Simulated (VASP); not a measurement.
# ScCl (R-3m) in VASP: single point with PBEsol

Aim: the single point of ScCl with PBEsol.

All numbers are computed with VASP 6.6.1; they aren't measurements. Logs are shortened: lines on timing, memory, paths and dates and some standing lists are left out, and cuts for length are marked.

### Step 1. The cell of the first run

The structure is trigonal, space group R-3m (No. 166). The conventional cell has a = 3.422 Å, b = 3.422 Å, c = 27.920 Å, α = 90.00°, β = 90.00°, γ = 120.00°. Sc (site symmetry 3m) has 3 Cl at 2.72 Å and 9 Sc at 3.27 to 3.42 Å within 3.6 Å. Cl (site symmetry 3m) has 3 Sc at 2.72 Å and 9 Cl at 3.42 to 3.55 Å within 3.6 Å.

### Step 2. Single point, PBEsol (strained)

INCAR reads:

```
SYSTEM = ScCl
PREC = Accurate
ENCUT = 520
EDIFF = 1E-7
ISMEAR = 0
SIGMA = 0.1
LREAL = .False.
LASPH = .True.
NELM = 60
ALGO = Normal
ISIF = 2
LWAVE = .False.
LCHARG = .False.
GGA = PS
NBANDS = 26
```

KPOINTS reads:

```
regular mesh
0
Gamma
  15 15 15
  0 0 0
```

POSCAR reads:

```
ScCl
1.0
    1.7110089848      0.9878514979      9.3068289156
   -1.7110089848      0.9878514979      9.3068289156
    0.0000000000     -1.9757029960      9.3068289156
Sc Cl
2 2
Direct
    0.2134244927      0.2134244927      0.2134244927
    0.7865755073      0.7865755073      0.7865755073
    0.3861124738      0.3861124738      0.3861124738
    0.6138875262      0.6138875262      0.6138875262
```

Potentials or basis: VASP PAW PBE potentials, release 64 (Sc_sv, Cl).

On the command line:

```sh
$ cat potpaw_PBE.64/Sc_sv/POTCAR potpaw_PBE.64/Cl/POTCAR > POTCAR
$ mpirun -np 1 vasp_std > vasp.out
```

OUTCAR:

```text
SYSTEM = ScCl
   PREC = Accurate
   ENCUT = 520
   EDIFF = 1E-7
   ISMEAR = 0
   LREAL = .False.
   LASPH = .True.
   NELM = 60
   ISIF = 2
   GGA = PS

 ion  position               nearest neighbor table
   1  0.213  0.213  0.213-   4 2.72   4 2.72   4 2.72   2 3.27   2 3.27   2 3.27
   2  0.787  0.787  0.787-   3 2.72   3 2.72   3 2.72   1 3.27   1 3.27   1 3.27
   3  0.386  0.386  0.386-   2 2.72   2 2.72   2 2.72
   4  0.614  0.614  0.614-   1 2.72   1 2.72   1 2.72

  LATTYP: Found a trigonal (rhomboedric) cell.
 ALAT       =     9.5142244451
 COS(alpha) =     0.9353173520

  Lattice vectors:

 A1 = (   1.7110089848,   0.9878514979,   9.3068289156)
 A2 = (  -1.7110089848,   0.9878514979,   9.3068289156)
 A3 = (   0.0000000000,  -1.9757029960,   9.3068289156)

Analysis of symmetry for initial positions (statically):
=====================================================================
 Subroutine PRICEL returns:
 Original cell was already a primitive cell.

 Routine SETGRP: Setting up the symmetry group for a
 trigonal (rhombohedral) supercell.

 Subroutine GETGRP returns: Found 12 space group operations
 (whereof 12 operations were pure point group operations)
 out of a pool of 12 trial point group operations.

The static configuration has the point symmetry D_3d.

Analysis of symmetry for dynamics (positions and initial velocities):
=====================================================================
 Subroutine PRICEL returns:
 Original cell was already a primitive cell.

 Routine SETGRP: Setting up the symmetry group for a
 trigonal (rhombohedral) supercell.

 Subroutine GETGRP returns: Found 12 space group operations
 (whereof 12 operations were pure point group operations)
 out of a pool of 12 trial point group operations.

The dynamic configuration has the point symmetry D_3d.

 Subroutine INISYM returns: Found 12 space group operations
 (whereof 12 operations are pure point group operations),
 and found     1 'primitive' translations

----------------------------------------------------------------------------------------

                                     Primitive cell

  volume of cell :      94.3837

  direct lattice vectors                    reciprocal lattice vectors
[... 87 lines left out ...]
   LSORBIT =      F    spin-orbit coupling
   LASPH  =      T    aspherical Exc in radial PAW
   ENCUT  =  520.0 eV  38.22 Ry    6.18 a.u.  17.69 17.69 17.69*2*pi/ulx,y,z
   NELM   =     60;   NELMIN=  2; NELMDL= -5     # of ELM steps
   EDIFF  = 0.1E-06   stopping-criterion for ELM
   LREAL  =      F    real-space projection
   EDIFFG = 0.1E-05   stopping-criterion for IOM
   NSW    =      0    number of steps for IOM
   IBRION =     -1    ionic relax: 0-MD 1-quasi-New 2-CG
   NFREE  =      0    steps in history (QN), initial steepest desc. (CG)
   ISIF   =      2    stress and relaxation
   ISYM   =      2    0-nonsym 1-usesym 2-fastsym
   POTIM  = 0.5000    time-step for ionic-motion
   TEBEG  =    0.0;   TEEND  =   0.0 temperature during run
   PSTRESS=    0.0 pullay stress
   NELECT =      36.0000    total number of electrons
   NUPDOWN=      -1.0000    fix difference up-down
   EMIN   =  10.00;   EMAX   =-10.00  energy-range for DOS
   EFERMI =   0.00;   METHOD = LEGACY
   ISMEAR =     0;   SIGMA  =   0.10  broadening in eV -4-tet -1-fermi 0-gaus
   EFERMI_NEDOS =   21; number of points for ismear=-14 and -15
   IALGO  =     38    algorithm
   IMIX   =      4    mixing-type and parameters
     AMIX     =   0.40;   BMIX     =  1.00
     AMIX_MAG =   1.60;   BMIX_MAG =  1.00
  volume/ion in A,a.u.               =      23.60       159.23
  Fermi-wavevector in a.u.,A,eV,Ry     =   1.187253  2.243583 19.178367  1.409570
  Thomas-Fermi vector in A             =   2.323408
   LORBIT       =      0    0 simple, 1 ext, 2 COOP (PROOUT), +10 PAW based schemes
   GGA     = PS    functional components
   LHFCALC =     F    Hartree Fock is set to
   AEXX    =    0.0000 exact exchange contribution
   IVDW    =     0    specifies the selected vdW correction
   LEPSILON=     F    determine dielectric tensor
   LRPA    =     F    only Hartree local field effects (RPA)
 non-spin polarized calculation
 Gauss-broadening in eV      SIGMA  =   0.10
  energy-cutoff  :      520.00
  volume of cell :       94.38
 maximum number of plane-waves:      2566
   NGX = 35   NGY = 35   NGZ = 35

 number of electron      36.0000000 magnetization

 Free energy of the ion-electron system (eV)
  ---------------------------------------------------
  ext. energy  EPLUGINS =         0.00000000
  ---------------------------------------------------
  free energy    TOTEN  =       -22.51996723 eV

  energy without entropy =      -22.47445292  energy(sigma->0) =      -22.49721008

 E-fermi :   3.2672     XC(G=0):  -9.5412

 val. band max:        3.2645892137   @ k =  -0.0667   0.4667   0.0667
 cond. band min:       3.2686474314   @ k =  -0.4667   0.4000   0.1333
 fundamental gap:      0.0040582177
 Fermi energy:         3.2672295793

 k-point     1 :       0.0000    0.0000    0.0000
  band No.  band energies     occupation
      1     -46.3037      2.00000
      2     -46.2760      2.00000
      3     -25.0389      2.00000
      4     -24.9254      2.00000
      5     -24.9254      2.00000
      6     -24.8965      2.00000
[... 685 lines left out ...]
     25       5.7993      0.00000
     26       6.4814      0.00000

 [... further k-points ...]

------------------------ aborting loop because EDIFF is reached ----------------------------------------

  FORCE on cell =-STRESS in cart. coord.  units (eV):
  Direction    XX          YY          ZZ          XY          YZ          ZX
  --------------------------------------------------------------------------------------
  -------------------------------------------------------------------------------------
  Total       -1.6661331     -1.6661331     -6.0276047      0.0000000      0.0000000     -0.0000000
  in kB      -28.2828606    -28.2828606   -102.3195007      0.0000000      0.0000000     -0.0000000
  external PRESSURE =     -52.9617407 kB  Pullay stress =       0.0000000 kB

 VOLUME and BASIS-vectors are now :
 -----------------------------------------------------------------------------
  energy-cutoff  :      520.00
  volume of cell :       94.38
      direct lattice vectors                 reciprocal lattice vectors
     1.711008985  0.987851498  9.306828916     0.292225233  0.168716317  0.035815995
    -1.711008985  0.987851498  9.306828916    -0.292225233  0.168716317  0.035815995
     0.000000000 -1.975702996  9.306828916     0.000000000 -0.337432634  0.035815995

 POSITION                                       TOTAL-FORCE (eV/Angst)
 -----------------------------------------------------------------------------------
      0.00000     -0.00000      5.95892         0.000000     -0.000000      1.168326
      0.00000     -0.00000     21.96157         0.000000      0.000000     -1.168326
      0.00000     -0.00000     10.78045         0.000000     -0.000000      1.546330
      0.00000     -0.00000     17.14004         0.000000      0.000000     -1.546330
 -----------------------------------------------------------------------------------
    total drift:                                0.000000      0.000000     -0.000000

  FREE ENERGIE OF THE ION-ELECTRON SYSTEM (eV)
  ---------------------------------------------------
  free  energy   TOTEN  =       -22.5199672294 eV

  energy  without entropy=      -22.4744529250  energy(sigma->0) =      -22.49721008
```

OSZICAR:

```text
N       E                     dE             d eps       ncg     rms          rms(c)
DAV:   1     0.532842039465E+03    0.53284E+03   -0.16756E+04 17936   0.137E+03
DAV:   2     0.368138935510E+02   -0.49603E+03   -0.48735E+03 20736   0.497E+02
DAV:   3    -0.218448317506E+02   -0.58659E+02   -0.56717E+02 30838   0.172E+02
DAV:   4    -0.248352631395E+02   -0.29904E+01   -0.29408E+01 28450   0.348E+01
DAV:   5    -0.248872490636E+02   -0.51986E-01   -0.51835E-01 29848   0.533E+00    0.986E+00
DAV:   6    -0.227352684098E+02    0.21520E+01   -0.50599E+00 29456   0.215E+01    0.403E+00
DAV:   7    -0.225413448104E+02    0.19392E+00   -0.90560E-01 28632   0.736E+00    0.170E+00
DAV:   8    -0.225250362836E+02    0.16309E-01   -0.13812E-01 27530   0.296E+00    0.592E-01
DAV:   9    -0.225206515148E+02    0.43848E-02   -0.16258E-02 26496   0.111E+00    0.475E-01
DAV:  10    -0.225208229801E+02   -0.17147E-03   -0.33818E-03 26316   0.572E-01    0.199E-01
DAV:  11    -0.225199548117E+02    0.86817E-03   -0.57915E-03 29712   0.663E-01    0.558E-02
DAV:  12    -0.225199549334E+02   -0.12172E-06   -0.28561E-04 28228   0.132E-01    0.354E-02
DAV:  13    -0.225199664254E+02   -0.11492E-04   -0.60311E-05 28144   0.475E-02    0.145E-02
DAV:  14    -0.225199666047E+02   -0.17924E-06   -0.46659E-06 25822   0.169E-02    0.113E-02
DAV:  15    -0.225199675538E+02   -0.94910E-06   -0.66268E-06 24624   0.164E-02    0.792E-03
DAV:  16    -0.225199672401E+02    0.31367E-06   -0.47702E-07 22972   0.549E-03    0.561E-03
DAV:  17    -0.225199672294E+02    0.10733E-07   -0.54762E-08 13484   0.185E-03
   1 F= -.22519967E+02 E0= -.22497210E+02  d E =-.455143E-01
```

Run time: 65 min. Hardware: 1 thread of Intel Xeon 6975P-C (Granite Rapids), shared host; peak memory 1.2 GiB.

What came out:

- Free energy: -22.5200 eV
- Pressure: -5.3 GPa
- Largest force: 1.546 eV/Å
- Band gap on the k mesh: zero (bands 18 and 19 overlap by 0.15 eV)

Forces on the atoms (eV/Å):
```
Sc   0.000  0.000  1.168
Sc   0.000  0.000 -1.168
Cl   0.000  0.000  1.546
Cl   0.000  0.000 -1.546
```

Levels at points of the mesh, in eV from the Fermi level:
| k point | band 14 | band 15 | band 16 | band 17 | band 18 | band 19 | band 20 | band 21 | band 22 | band 23 |
| --- | --- | --- | --- | --- | --- | --- | --- | --- | --- | --- |
| (0.00, 0.00, 0.00) | -2.49 | -2.43 | -2.37 | -2.37 | -0.14 | 1.37 | 1.49 | 1.49 | 1.77 | 1.77 |

Caveat: the cell differs from its parent crystal (strained); the stress differs along the axes, from -10 to -3 GPa; the PAW data sets were made with another functional, which shifts forces and pressure a little.
